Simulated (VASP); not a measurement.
# A single sheet of Bi2Te2PbS2: what the settings do to the level below the vacuum, part 2 of 2

Aim: find which settings matter for a slab model of a single sheet of Bi2Te2PbS2, and what they cost.

VASP 6.6.1, plane waves and PAW; the level of theory is named at each step.

So far, highest filled level below the vacuum (eV): step 2 (the base run, PBEsol) 5.60; step 12 (a lower cutoff, ENCUT 280, PBEsol) 5.60; step 13 (another smearing width, SIGMA 0.02, PBEsol) 5.60; step 14 (another smearing width, SIGMA 0.4, PBEsol) 5.60; step 15 (another level, functional LDA, disp none) 5.76.

### Step 18. Another level, functional optB88-vdW, disp nonlocal

This step: optB88-vdW; plane waves and PAW (Te, Bi, S, Pb) (VASP 6.6.1).

INCAR

```
SYSTEM = Bi2Te2PbS2
PREC = Normal
ENCUT = 350
EDIFF = 1E-06
NELM = 120
ISMEAR = 0
SIGMA = 0.05
LREAL = .FALSE.
ALGO = Normal
GGA = BO
AGGAC = 0
LUSE_VDW = .TRUE.
PARAM1 = 0.1833333333
PARAM2 = 0.22
LASPH = .TRUE.
NBANDS = 26
LORBIT = 11
LWAVE = .FALSE.
LCHARG = .FALSE.
KPAR = 4
IDIPOL = 3
LDIPOL = .TRUE.
DIPOL = 0.5 0.5 0.5
LVHAR = .TRUE.
LVACPOTAV = .TRUE.
```

POSCAR

```
Bi2Te2PbS2
1.0
    4.2701000000      0.0000000000      0.0000000000
   -2.1350500000      3.6980150770      0.0000000000
    0.0000000000      0.0000000000     25.4540012116
Te Bi S Pb
2 2 2 1
Direct
    0.6666666670      0.3333333330      0.7053508430
    0.6666666670      0.3333333330      0.2946491570
    0.0000000000      0.0000000000      0.6353922640
    0.3333333330      0.6666666670      0.3646077360
    0.3333333330      0.6666666670      0.5666720770
    0.0000000000      0.0000000000      0.4333279230
    0.6666666670      0.3333333330      0.5000000000
```

KPOINTS

```
Automatic mesh
0
Gamma
9 9 1
0 0 0
```

PAW data sets: Te, Bi, S and Pb (PBE family, release 64).

Command:

```bash
> mpirun -np 4 vasp_std
```

The job ended after 1.8 min (4 MPI ranks of AMD EPYC 7R43, shared host; peak memory 2 GiB; 7.1 min of CPU time).

Against the base run its depth below the vacuum changes by +0.19 eV.

### Step 19. Another level, functional r2SCAN, disp none

This step: r2SCAN; plane waves and PAW (Te, Bi, S, Pb) (VASP 6.6.1).

Changes to INCAR since step 18:

```diff
@@ -9,7 +9,3 @@
 ALGO = Normal
-GGA = BO
-AGGAC = 0
-LUSE_VDW = .TRUE.
-PARAM1 = 0.1833333333
-PARAM2 = 0.22
+METAGGA = R2SCAN
 LASPH = .TRUE.
```

POSCAR is that of step 18.

KPOINTS is that of step 18.

Command:

```bash
> mpirun -np 4 vasp_std
```

Elapsed: 59 s, on 4 MPI ranks; peak memory 1 GiB; 3.9 min of CPU time.

Against the base run its depth below the vacuum changes by +0.18 eV.

### Step 20. Comparing the runs

Times are for 4 MPI ranks of AMD EPYC 7R43, shared host. Results by setting:

```tsv
no.	functional	highest filled level below the vacuum (eV)	time	memory (GiB)
1	LDA	5.764	14 s	0.86
2	PBE	5.558	17 s	0.95
3	RPBE	5.480	17 s	0.96
4	optB88-vdW	5.790	1.8 min	2.0
5	r2SCAN	5.782	59 s	1
```

### Step 21. With spin orbit coupling

This step: PBEsol, spin-orbit coupling; plane waves and PAW (Te, Bi, S, Pb) (VASP 6.6.1).

For heavy elements spin-orbit coupling shifts the highest filled levels.

Changes to INCAR since step 19:

```diff
@@ -9,5 +9,9 @@
 ALGO = Normal
-METAGGA = R2SCAN
+GGA = PS
+LNONCOLLINEAR = .TRUE.
+MAGMOM = 0 0 0 0 0 0 0 0 0 0 0 0 0 0 0 0 0 0 0 0 0
+NBANDS = 52
+GGA_COMPAT = .FALSE.
 LASPH = .TRUE.
-NBANDS = 26
+LSORBIT = .TRUE.
 LORBIT = 11
```

POSCAR is that of step 19.

KPOINTS is that of step 19.

Command:

```bash
> mpirun -np 4 vasp_ncl
```

Run time: 80 s. Hardware: 4 MPI ranks; peak memory 2.3 GiB; 5.3 min of CPU time.

LASPH is switched on together with spin-orbit coupling, so the change from the scalar run holds both. VASP adds spin-orbit coupling inside the spheres on scalar-relativistic partial waves, which describe the 6p1/2 states imperfectly, so such gaps can be off by a tenth of an eV or more.

This step gave:

| Item | Value |
| --- | --- |
| electronic cycles | 25 |
| free energy (TOTEN) | -32.02 eV |
| Fermi energy | -0.1256 eV |
| vacuum levels | 5.128, 5.128 eV |
| ionisation potentials of the upper and lower face | 5.489, 5.489 eV |
| electron affinities of the upper and lower face | 4.989, 4.989 eV |
| highest filled level below the vacuum | 5.489 eV |
| gap on the k-mesh | 0.5001 eV |
| least direct gap on the k-mesh | 0.5087 eV |

Against the base run its depth below the vacuum changes by -0.11 eV.

### Step 22. Cost and result by level

Times are for 4 MPI ranks of AMD EPYC 7R43, shared host. The series side by side:

```tsv
no.	run	electronic cycles	bands	free energy (TOTEN) (eV)	eigenvalues first band	highest filled level below the vacuum (eV)	time	memory (GiB)
1	base run	24	26	-30.78	8	5.599	17 s	0.94
2	series over the cutoff	23	26	-30.75	8	5.580	7.8 s	0.59
3	series over the cutoff	23	26	-30.77	8	5.597	12 s	0.77
4	series over the smearing	24	26	-30.78	8	5.599	17 s	0.95
5	series over the smearing	24	26	-30.78	8	5.598	17 s	0.95
6	with spin orbit coupling	25	52	-32.02	27	5.489	80 s	2.3
```

### Step 23. All runs together

This step: slab, study of settings, base PBEsol; plane waves and PAW (VASP 6.6.1).

No new run; the numbers come from the runs before.

Numbers from this step:

- highest filled level below the vacuum: 5.599 eV

Energies of other functionals are not comparable and are left out. All runs:

```tsv
change from the base run	level below the vacuum (eV)	shift (eV)	energy change (meV/atom)	core seconds
base	5.598	0	0	68
mesh 3 x 3	5.586	-0.012	21.2	20.8
mesh 6 x 6	5.602	0.003	-0.3	49.6
mesh 12 x 12	5.524	-0.075	0	96
vacuum 5 A	-	-	-2.2	32.8
vacuum 8 A	-	-	0	36.8
vacuum 24 A	5.599	0	0	88
cutoff 210 eV	5.58	-0.018	4.3	31.2
cutoff 280 eV	5.597	-0.001	1	48.8
smearing 0.02 eV	5.598	0	0	66.4
smearing 0.4 eV	5.598	-0.001	0.4	67.2
LDA	5.764	0.165	-	57.6
PBE	5.558	-0.04	-	68.8
RPBE	5.48	-0.119	-	69.6
optB88-vdW	5.79	0.191	-	428
r2SCAN	5.782	0.183	-	236
spin-orbit coupling	5.489	-0.109	-	320
```

### Step 24. Outcome

| Quantity | Value |
| --- | --- |
| highest filled level below the vacuum | 5.60 eV |

In words: The base run puts the highest filled level 5.60 eV below the vacuum at the upper face. Among the meshes tried the largest shift is -0.07 eV (mesh 12 x 12, at 1.4 times the cost). The vacuum widths shift it by about 0.01 eV or less. Among the lower cutoffs the largest shift is -0.02 eV (cutoff 210 eV, at 0.46 times the cost). The smearing widths shift it by about 0.01 eV or less. With vacuum 5 A and vacuum 8 A the program printed no vacuum level, so no level is given there, and the line on vacuum widths holds for the others alone. The densest mesh still moves the level by -0.07 eV, so the base mesh is converged no better than that. The functionals span 0.31 eV, from RPBE to optB88-vdW. The program warns that it found no field-free region at its default tolerance, also in runs whose level could not be checked against a flat part of the potential; that adds doubt to those levels. The thickness of the slab was not varied, and the small cell can't reconstruct. The run with spin-orbit coupling also switches on LASPH, which the base run lacks. Costs come from a shared host, and the base run also writes a finer density of states, so small ratios mean little. All runs hold the atoms as cut and share one family of PAW data sets, so relaxation and each functional's own lattice are left out. LASPH is on in the runs with optB88-vdW and r2SCAN and off in those with LDA, PBE, PBEsol and RPBE, so these rows differ in more than the functional.

[Lines on the potential files, build, host, timing and source positions are cut from VASP's logs without a mark.]

[Logs are printed without paths, hosts, clocks, repeated set-up lines and the standing remarks that a program may print on its own settings, such as how far it seeks lower states.]

[Hosts, paths, dates, database ids (printed as entryN), source tags and the programs' standing remarks are cut or masked in the printed files.]

[In band tables of VASP the shares of atoms and orbitals are scaled to a sum of 1 inside the atoms' spheres.]

[Runs that stopped without an error message from VASP are left out.]
